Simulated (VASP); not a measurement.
# GePt under strain, part 3 of 4

Aim: follow the pressure of GePt through compression, expansion and shear. All runs use LDA. Left out of this account: at least 1 further run (fields: a reference on another mesh). The start is a cell from a database of measured crystal structures.

VASP 6.6.1; LDA; plane waves and PAW (Ge_d, Pt).

Still holding for the runs below: Spin-orbit coupling is off here; it can split and shift levels that hold much weight on Pt by tenths of an eV or more.

So far, pressure (GPa): step 2 (bands, cell as listed) -2.23; step 3 (cell volume +4.0 %) -8.68; step 4 (cell volume +8.0 %) -13.6.

## (5) Bands, sheared, principal strains -2.3, -0.2, +2.6 %

The first cell is sheared at its own volume, which lowers its symmetry.

INCAR

```
SYSTEM = GePt
PREC = Accurate
ENCUT = 410
EDIFF = 1E-06
NELM = 100
ISMEAR = -1
SIGMA = 0.05
LREAL = .FALSE.
ALGO = Normal
GGA = CA
NBANDS = 71
LASPH = .TRUE.
LORBIT = 11
LWAVE = .FALSE.
LCHARG = .FALSE.
KPAR = 8
```

POSCAR

```
GePt
1.0
    5.6646850000      0.0244040000     -0.0557450000
    0.0157750000      3.7281290000      0.0768100000
   -0.0593030000      0.1264030000      6.0943570000
Ge Pt
4 4
Direct
    0.1850000000      0.2500000000      0.5900000000
    0.3150000000      0.7500000000      0.0900000000
    0.6850000000      0.2500000000      0.9100000000
    0.8150000000      0.7500000000      0.4100000000
    0.9995000000      0.2500000000      0.1908000000
    0.5005000000      0.7500000000      0.6908000000
    0.4995000000      0.2500000000      0.3092000000
    0.0005000000      0.7500000000      0.8092000000
```

KPOINTS

```
Automatic mesh
0
Gamma
5 8 5
0 0 0
```

KPOINTS_OPT

```
Line mode
12
Line-mode
Reciprocal
  0.00000000  -0.50000000   0.00000000 X
  0.00000000   0.00000000   0.00000000 GAMMA

  0.00000000   0.00000000   0.00000000 GAMMA
 -0.50000000   0.00000000   0.00000000 Y

 -0.50000000  -0.50000000   0.00000000 L
  0.00000000   0.00000000   0.00000000 GAMMA

  0.00000000   0.00000000   0.00000000 GAMMA
  0.50000000   0.00000000  -0.50000000 Z

  0.50000000  -0.50000000  -0.50000000 N
  0.00000000   0.00000000   0.00000000 GAMMA

  0.00000000   0.00000000   0.00000000 GAMMA
  0.00000000   0.00000000  -0.50000000 M

  0.00000000  -0.50000000  -0.50000000 R
  0.00000000   0.00000000   0.00000000 GAMMA
```

PAW data sets: Ge_d and Pt (LDA family, release 64).

Launch:

```sh
> mpirun -np 8 vasp_std
```

The program printed:

```text
[... set-up lines as in an earlier step ...]
 entering main loop
       N       E                     dE             d eps       ncg     rms          rms(c)
DAV:   1     0.106547337520E+04    0.10655E+04   -0.33266E+04 20550   0.301E+03
DAV:   2     0.143551967393E+03   -0.92192E+03   -0.84189E+03 14358   0.863E+02
DAV:   3    -0.446100120371E+02   -0.18816E+03   -0.17878E+03 15232   0.191E+02
DAV:   4    -0.566040477112E+02   -0.11994E+02   -0.11850E+02 16644   0.566E+01
DAV:   5    -0.568918033962E+02   -0.28776E+00   -0.28760E+00 15928   0.927E+00    0.224E+01
DAV:   6    -0.550558873758E+02    0.18359E+01   -0.46216E+00 17327   0.104E+01    0.104E+01
DAV:   7    -0.547988300356E+02    0.25706E+00   -0.40624E-01 19626   0.581E+00    0.537E+00
DAV:   8    -0.547273010731E+02    0.71529E-01   -0.12667E-01 17644   0.169E+00    0.601E-01
DAV:   9    -0.547256815580E+02    0.16195E-02   -0.10340E-02 19578   0.896E-01    0.324E-01
DAV:  10    -0.547251909725E+02    0.49059E-03   -0.24680E-03 19754   0.475E-01    0.917E-02
DAV:  11    -0.547251596350E+02    0.31338E-04   -0.29508E-04 16720   0.206E-01    0.375E-02
DAV:  12    -0.547251500641E+02    0.95709E-05   -0.37986E-05 18728   0.677E-02    0.160E-02
DAV:  13    -0.547251502135E+02   -0.14935E-06   -0.14761E-05 16681   0.458E-02    0.407E-03
DAV:  14    -0.547251501826E+02    0.30850E-07   -0.20257E-06 12348   0.273E-02
   1 F= -.54725150E+02 E0= -.54716180E+02  d E =-.179396E-01
 Start KPOINTS_OPT (optional k-point list driver)
k-point batch [1-84\84]
       N       E                     dE             ncg
DAV:   1     0.670279025630E+05   -0.30016E+05    17256
DAV:   2    -0.108304110307E+05   -0.77858E+05    11928
DAV:   3    -0.264265510655E+05   -0.15596E+05    12637
DAV:   4    -0.274053113601E+05   -0.97876E+03    13827
DAV:   5    -0.274297065757E+05   -0.24395E+02    13325
DAV:   6    -0.274307448167E+05   -0.10382E+01    15151
DAV:   7    -0.274307831010E+05   -0.38284E-01    14036
DAV:   8    -0.274307852267E+05   -0.21257E-02    15416
DAV:   9    -0.274307853304E+05   -0.10373E-03    10767
DAV:  10    -0.274307853357E+05   -0.52874E-05     8403
DAV:  11    -0.274307853365E+05   -0.81887E-06     7681
```

It took 57 s on 8 MPI ranks of Intel Xeon 6975P-C (Granite Rapids), shared host; peak memory 6.6 GiB.

OUTCAR, selected parts (step 5):

```text
   k-points           NKPTS =    101   k-points in BZ     NKDIM =    101   number of bands    NBANDS=     71

   ENCUT  =  410.0 eV  30.13 Ry    5.49 a.u.   9.35  6.16 10.06*2*pi/ulx,y,z

   NELECT =      96.0000    total number of electrons

 E-fermi :   9.6066

 k-point     1 :       0.0000    0.0000    0.0000
  band No.  band energies     occupation
    ...
     44       6.9415      2.00000
     45       7.1817      2.00000
     46       7.9936      2.00000
     47       8.2622      2.00000
     48       8.7495      2.00000
     49      10.3226      0.00000
     50      10.6021      0.00000
     51      12.4038      0.00000
     52      12.9172      0.00000
     53      13.1004      0.00000
    ...

  Total       -0.7620154     -1.5945327     -1.7922822     -0.5679036     -3.1644802      1.5441136
  in kB       -9.4910799    -19.8602777    -22.3232940     -7.0733720    -39.4143420     19.2322969
  external PRESSURE =     -17.2248839 kB  Pullay stress =       0.0000000 kB

 POSITION                                       TOTAL-FORCE (eV/Angst)
 -----------------------------------------------------------------------------------
      1.01692      1.01112      3.60456         0.077996      0.214856     -0.036660
      1.79087      2.81516      0.58854         0.019535      0.294128     -0.007721
      3.83029      1.06378      5.52688        -0.019535     -0.294128      0.007721
      4.60424      2.86781      2.51086        -0.077996     -0.214856      0.036660
      5.65448      0.98054      1.12629         0.013012      0.053936      0.107761
      2.80604      2.89563      4.23969        -0.022515      0.106414     -0.035751
      2.81512      0.98331      1.87573         0.022515     -0.106414      0.035751
     -0.03332      2.89839      4.98913        -0.013012     -0.053936     -0.107761
 -----------------------------------------------------------------------------------
    total drift:                                0.000000     -0.000000      0.000000

  FREE ENERGIE OF THE ION-ELECTRON SYSTEM (eV)
  ---------------------------------------------------
  free  energy   TOTEN  =       -54.7251501826 eV

  energy  without entropy=      -54.7072105475  energy(sigma->0) =      -54.71618037

[... 15 further parts left out ...]
```

The path and its labels are those of the sheared lattice, so a letter need not mean the same point as in the unstrained cell.

This step gave:

```
SCF cycles              : 14
irreducible k-points    : 101
symmetry operations     : 2
free energy (TOTEN)     : -54.7252 eV
energy at zero smearing : -54.7162 eV
Fermi energy            : 9.607 eV
pressure                : -1.722 GPa
```

The electronic bands at the labelled points (eV, zero at the Fermi level; # counts the bands kept in this run):

```tsv
point	#22	#23	#24	#25	#26	#27	#28	#29
X	-2.51	-2.48	-1.60	-1.57	-0.12	-0.10	2.00	2.02
0.55 of the way	-2.38	-1.13	-1.03	-0.55	0.53	0.87	1.35	2.04
Γ	-2.42	-1.61	-1.34	-0.86	0.72	1.00	2.80	3.31
0.55 of the way	-2.58	-1.87	-0.69	-0.40	1.13	1.99	2.32	2.66
Y	-2.42	-2.41	0.11	0.16	1.26	1.27	2.26	2.31
jump to L	-2.03	-1.95	-1.86	-1.72	0.38	0.44	0.78	0.82
0.55 of the way	-1.99	-1.75	-1.26	-0.65	0.36	0.94	1.91	2.36
Γ	-2.42	-1.61	-1.34	-0.86	0.72	1.00	2.80	3.31
0.45 of the way	-1.99	-1.74	-0.64	-0.10	0.86	1.96	2.47	2.84
Z	-1.45	-1.30	0.75	0.87	1.84	1.87	2.51	2.57
jump to N	-2.51	-2.51	-2.41	-2.39	2.27	2.32	2.53	2.67
0.45 of the way	-2.08	-1.34	-1.16	-0.48	-0.12	0.66	1.21	2.16
Γ	-2.42	-1.61	-1.34	-0.86	0.72	1.00	2.80	3.31
0.55 of the way	-1.95	-1.62	-0.69	-0.43	1.12	1.28	2.02	2.53
M	-1.79	-1.77	0.04	0.06	0.95	0.99	1.84	1.93
jump to R	-2.56	-2.44	-2.16	-2.01	0.63	0.63	1.05	1.10
0.45 of the way	-1.64	-1.61	-1.50	-0.59	-0.47	1.18	2.09	2.24
Γ	-2.42	-1.61	-1.34	-0.86	0.72	1.00	2.80	3.31
```

Of the projections kept (Ge, Pt), the largest for each band there, as a share of the weight inside these atoms' spheres; weight between the spheres isn't counted:

```tsv
point	#22	#23	#24	#25	#26	#27	#28	#29
X	Pt 0.84	Pt 0.82	Pt 0.74	Pt 0.72	Pt 0.85	Pt 0.85	Pt 0.63	Pt 0.61
Γ	Pt 0.68	Ge 0.58	Pt 0.79	Pt 0.86	Pt 0.77	Pt 0.63	Ge 0.63	Ge 0.71
Y	Pt 0.98	Pt 0.98	Pt 0.54	Pt 0.55	Pt 0.55	Pt 0.56	Ge 0.53	Ge 0.54
L	Pt 0.86	Pt 0.86	Pt 0.84	Pt 0.83	Pt 0.76	Pt 0.76	Pt 0.72	Pt 0.70
Γ	Pt 0.68	Ge 0.58	Pt 0.79	Pt 0.86	Pt 0.77	Pt 0.63	Ge 0.63	Ge 0.71
Z	Pt 0.65	Pt 0.64	Pt 0.57	Pt 0.56	Ge 0.50	Ge 0.51	Pt 0.51	Pt 0.65
```

Force by atom:

```tsv
atom	x (eV/Å)	y (eV/Å)	z (eV/Å)	size
Ge1	0.078	0.215	-0.037	0.231
Ge2	0.020	0.294	-0.008	0.295
Ge3	-0.020	-0.294	0.008	0.295
Ge4	-0.078	-0.215	0.037	0.231
Pt5	0.013	0.054	0.108	0.121
Pt6	-0.023	0.106	-0.036	0.114
Pt7	0.023	-0.106	0.036	0.114
Pt8	-0.013	-0.054	-0.108	0.121
```

 The pressure is -1.72 GPa, and the symmetry operations fall from 8 to 2.

## (6) Bands, volume times 0.96

The cell is compressed evenly, with fractional positions held.

INCAR is that of step 5.

Changes to POSCAR since step 5:

```diff
@@ -2,5 +2,5 @@
 1.0
-    5.6646850000      0.0244040000     -0.0557450000
-    0.0157750000      3.7281290000      0.0768100000
-   -0.0593030000      0.1264030000      6.0943570000
+    5.6417067412      0.0000000000      0.0000000000
+    0.0000000000      3.6470344155      0.0000000000
+    0.0000000000      0.0000000000      6.0017737041
 Ge Pt
```

KPOINTS is that of step 5.

KPOINTS_OPT

```
Line mode
12
Line-mode
Reciprocal
  0.00000000   0.00000000   0.00000000 GAMMA
  0.00000000  -0.50000000   0.00000000 X

  0.00000000  -0.50000000   0.00000000 X
 -0.50000000  -0.50000000   0.00000000 S

 -0.50000000  -0.50000000   0.00000000 S
 -0.50000000   0.00000000   0.00000000 Y

 -0.50000000   0.00000000   0.00000000 Y
  0.00000000   0.00000000   0.00000000 GAMMA

  0.00000000   0.00000000   0.00000000 GAMMA
  0.00000000   0.00000000  -0.50000000 Z

  0.00000000   0.00000000  -0.50000000 Z
  0.00000000  -0.50000000  -0.50000000 U

  0.00000000  -0.50000000  -0.50000000 U
 -0.50000000  -0.50000000  -0.50000000 R

 -0.50000000  -0.50000000  -0.50000000 R
 -0.50000000   0.00000000  -0.50000000 T

 -0.50000000   0.00000000  -0.50000000 T
  0.00000000   0.00000000  -0.50000000 Z

 -0.50000000   0.00000000   0.00000000 Y
 -0.50000000   0.00000000  -0.50000000 T

  0.00000000  -0.50000000  -0.50000000 U
  0.00000000  -0.50000000   0.00000000 X

 -0.50000000  -0.50000000   0.00000000 S
 -0.50000000  -0.50000000  -0.50000000 R
```

Launch:

```sh
> mpirun -np 8 vasp_std
```

The program printed:

```text
[... set-up lines as in an earlier step ...]
 entering main loop
       N       E                     dE             d eps       ncg     rms          rms(c)
DAV:   1     0.106242452620E+04    0.10624E+04   -0.32812E+04  9217   0.304E+03
DAV:   2     0.141902915699E+03   -0.92052E+03   -0.83947E+03  6390   0.859E+02
DAV:   3    -0.450219579933E+02   -0.18692E+03   -0.17774E+03  6759   0.192E+02
DAV:   4    -0.566965311925E+02   -0.11675E+02   -0.11541E+02  7372   0.562E+01
DAV:   5    -0.569719597068E+02   -0.27543E+00   -0.27529E+00  7150   0.899E+00    0.248E+01
DAV:   6    -0.550769926693E+02    0.18950E+01   -0.44080E+00  7763   0.104E+01    0.115E+01
DAV:   7    -0.548154514093E+02    0.26154E+00   -0.37121E-01  8761   0.581E+00    0.568E+00
DAV:   8    -0.547458983852E+02    0.69553E-01   -0.11653E-01  7871   0.156E+00    0.555E-01
DAV:   9    -0.547443977051E+02    0.15007E-02   -0.10342E-02  8753   0.911E-01    0.303E-01
DAV:  10    -0.547440158340E+02    0.38187E-03   -0.20482E-03  8903   0.335E-01    0.726E-02
DAV:  11    -0.547440014490E+02    0.14385E-04   -0.12464E-04  7089   0.830E-02    0.249E-02
DAV:  12    -0.547440008298E+02    0.61922E-06   -0.10615E-05  8653   0.269E-02    0.450E-03
DAV:  13    -0.547440006837E+02    0.14607E-06   -0.12596E-06  4915   0.980E-03
   1 F= -.54744001E+02 E0= -.54736271E+02  d E =-.154602E-01
 Start KPOINTS_OPT (optional k-point list driver)
k-point batch [1-45\144]
       N       E                     dE             ncg
DAV:   1     0.362594462544E+05   -0.42240E+05     9246
DAV:   2    -0.540798685987E+04   -0.41667E+05     6390
DAV:   3    -0.137422126768E+05   -0.83342E+04     6738
DAV:   4    -0.142571125722E+05   -0.51490E+03     7366
DAV:   5    -0.142700609601E+05   -0.12948E+02     7115
DAV:   6    -0.142706166858E+05   -0.55573E+00     7955
DAV:   7    -0.142706405377E+05   -0.23852E-01     7578
DAV:   8    -0.142706418567E+05   -0.13189E-02     8118
DAV:   9    -0.142706419227E+05   -0.66006E-04     5831
DAV:  10    -0.142706419263E+05   -0.36017E-05     4487
DAV:  11    -0.142706419267E+05   -0.47579E-06     4091
[...]
k-point batch [136-144\144]
       N       E                     dE             ncg
DAV:   1     0.767308148053E+05   -0.18839E+05     1835
DAV:   2     0.683917294659E+05   -0.83391E+04     1278
DAV:   3     0.667172075142E+05   -0.16745E+04     1360
DAV:   4     0.666165465144E+05   -0.10066E+03     1421
DAV:   5     0.666139831293E+05   -0.25634E+01     1429
DAV:   6     0.666138778036E+05   -0.10533E+00     1537
DAV:   7     0.666138728280E+05   -0.49756E-02     1533
DAV:   8     0.666138725777E+05   -0.25030E-03     1589
DAV:   9     0.666138725685E+05   -0.92247E-05     1053
DAV:  10     0.666138725680E+05   -0.49453E-06      864
```

Elapsed: 46 s, on 8 MPI ranks; peak memory 3.7 GiB; 5.7 min of CPU time.

Parts of OUTCAR (step 6):

```text
   ENCUT  =  410.0 eV  30.13 Ry    5.49 a.u.   9.31  6.02  9.91*2*pi/ulx,y,z

   NELECT =      96.0000    total number of electrons

 E-fermi :  10.3408

 k-point     1 :       0.0000    0.0000    0.0000
  band No.  band energies     occupation
    ...
     44       7.4536      2.00000
     45       7.6789      2.00000
     46       8.6518      2.00000
     47       8.8298      2.00000
     48       9.2708      2.00000
     49      10.9917      0.00000
     50      11.4234      0.00000
     51      13.3653      0.00000
     52      13.5577      0.00000
     53      13.7721      0.00000
    ...

  Total        4.7295183      5.1588795      4.1783520     -0.0000000      0.0000000      0.0000000
  in kB       61.3617174     66.9323354     54.2107753     -0.0000000      0.0000000      0.0000000
  external PRESSURE =      60.8349427 kB  Pullay stress =       0.0000000 kB

 POSITION                                       TOTAL-FORCE (eV/Angst)
 -----------------------------------------------------------------------------------
      1.04372      0.91176      3.54105        -0.045267      0.000000     -0.081735
      1.77714      2.73528      0.54016         0.045267      0.000000     -0.081735
      3.86457      0.91176      5.46161        -0.045267     -0.000000      0.081735
      4.59799      2.73528      2.46073         0.045267      0.000000      0.081735
      5.63889      0.91176      1.14514         0.129645     -0.000000     -0.080831
      2.82367      2.73528      4.14603        -0.129645     -0.000000     -0.080831
      2.81803      0.91176      1.85575         0.129645     -0.000000      0.080831
      0.00282      2.73528      4.85664        -0.129645     -0.000000      0.080831
 -----------------------------------------------------------------------------------
    total drift:                                0.000000     -0.000000      0.000000

  FREE ENERGIE OF THE ION-ELECTRON SYSTEM (eV)
  ---------------------------------------------------
  free  energy   TOTEN  =       -54.7440006837 eV

  energy  without entropy=      -54.7285405050  energy(sigma->0) =      -54.73627059

[... 5 parts as in an earlier step ...]

[... 11 further parts left out ...]
```

This step gave:

```
SCF cycles              : 13
irreducible k-points    : 45
symmetry operations     : 8
free energy (TOTEN)     : -54.7440 eV
energy at zero smearing : -54.7363 eV
Fermi energy            : 10.34 eV
pressure                : 6.083 GPa
```

Electronic bands along the path, in eV, zero at the Fermi level; # counts the bands kept in this run:

```tsv
point	#21	#22	#23	#24	#25	#26	#27	#28
Γ	-2.66	-1.69	-1.51	-1.07	0.65	1.08	3.02	3.22
0.45 of the way	-2.52	-1.22	-1.21	-0.72	0.54	1.00	1.24	2.11
X	-2.73	-2.73	-1.79	-1.79	-0.15	-0.15	2.16	2.16
0.55 of the way	-2.37	-2.37	-1.97	-1.97	0.27	0.27	1.31	1.31
S	-2.06	-2.06	-2.06	-2.06	0.68	0.68	0.68	0.68
0.45 of the way	-1.87	-1.87	-1.24	-1.24	0.65	0.65	1.78	1.78
Y	-2.65	-2.65	0.04	0.04	1.26	1.26	2.33	2.33
0.45 of the way	-2.81	-2.06	-0.86	-0.47	1.24	1.89	2.23	2.75
Γ	-2.66	-1.69	-1.51	-1.07	0.65	1.08	3.02	3.22
0.55 of the way	-2.11	-1.84	-0.84	-0.47	1.09	1.33	2.34	2.40
Z	-2.00	-2.00	0.00	0.00	1.02	1.02	1.96	1.96
0.55 of the way	-1.97	-1.97	-1.28	-1.28	0.69	0.69	1.85	1.85
U	-2.69	-2.69	-2.31	-2.31	0.50	0.50	1.22	1.22
0.55 of the way	-2.69	-2.69	-2.64	-2.64	1.70	1.70	1.76	1.76
R	-2.64	-2.64	-2.64	-2.64	2.56	2.56	2.56	2.56
0.45 of the way	-1.40	-1.40	-0.92	-0.92	0.63	0.63	1.75	1.75
T	-1.48	-1.48	0.69	0.69	1.90	1.90	2.64	2.64
0.45 of the way	-1.61	-1.61	-0.02	-0.02	1.66	1.66	2.06	2.06
Z	-2.00	-2.00	0.00	0.00	1.02	1.02	1.96	1.96
jump to Y	-2.65	-2.65	0.04	0.04	1.26	1.26	2.33	2.33
0.45 of the way	-2.35	-2.35	0.36	0.36	1.71	1.71	1.99	1.99
T	-1.48	-1.48	0.69	0.69	1.90	1.90	2.64	2.64
jump to U	-2.69	-2.69	-2.31	-2.31	0.50	0.50	1.22	1.22
0.45 of the way	-2.66	-2.66	-2.16	-2.16	0.10	0.10	1.14	1.14
X	-2.73	-2.73	-1.79	-1.79	-0.15	-0.15	2.16	2.16
jump to S	-2.06	-2.06	-2.06	-2.06	0.68	0.68	0.68	0.68
```

Of the projections kept (Ge, Pt), the largest for each band there, as a share of the weight inside these atoms' spheres; weight between the spheres isn't counted:

```tsv
point	#21	#22	#23	#24	#25	#26	#27	#28
Γ	Pt 0.68	Ge 0.59	Pt 0.80	Pt 0.86	Pt 0.80	Pt 0.60	Ge 0.65	Ge 0.72
X	Pt 0.88	Pt 0.88	Pt 0.73	Pt 0.73	Pt 0.85	Pt 0.85	Pt 0.58	Pt 0.58
S	Pt 0.84	Pt 0.84	Pt 0.84	Pt 0.84	Pt 0.73	Pt 0.73	Pt 0.73	Pt 0.73
Y	Pt 0.98	Pt 0.98	Pt 0.55	Pt 0.55	Pt 0.55	Pt 0.55	Ge 0.55	Ge 0.55
Γ	Pt 0.68	Ge 0.59	Pt 0.80	Pt 0.86	Pt 0.80	Pt 0.60	Ge 0.65	Ge 0.72
Z	Pt 0.74	Pt 0.74	Pt 0.80	Pt 0.80	Pt 0.57	Pt 0.57	Ge 0.62	Ge 0.62
```

Force by atom:

```tsv
atom	x (eV/Å)	y (eV/Å)	z (eV/Å)	size
Ge1	-0.045	0.000	-0.082	0.093
Ge2	0.045	0.000	-0.082	0.093
Ge3	-0.045	0.000	0.082	0.093
Ge4	0.045	0.000	0.082	0.093
Pt5	0.130	0.000	-0.081	0.153
Pt6	-0.130	0.000	-0.081	0.153
Pt7	0.130	0.000	0.081	0.153
Pt8	-0.130	0.000	0.081	0.153
```

 The pressure is 6.08 GPa.

For the pressure, step 2 gave -2.23 GPa; this run, with cell volume -4.0 %, gives 6.08 GPa.

(Continued in part 4 of 4.)

[Lines on the potential files, build, host, timing and source positions are cut from VASP's logs without a mark.]

[Logs are printed without paths, hosts, clocks, repeated set-up lines and the standing remarks that a program may print on its own settings, such as how far it seeks lower states.]

[Hosts, paths, dates, database ids (printed as entryN), source tags and the programs' standing remarks are cut or masked in the printed files.]

[A measured line is paired with the nearest computed mode of its activity, which favours agreement.]

[In band tables of VASP the shares of atoms and orbitals are scaled to a sum of 1 inside the atoms' spheres.]
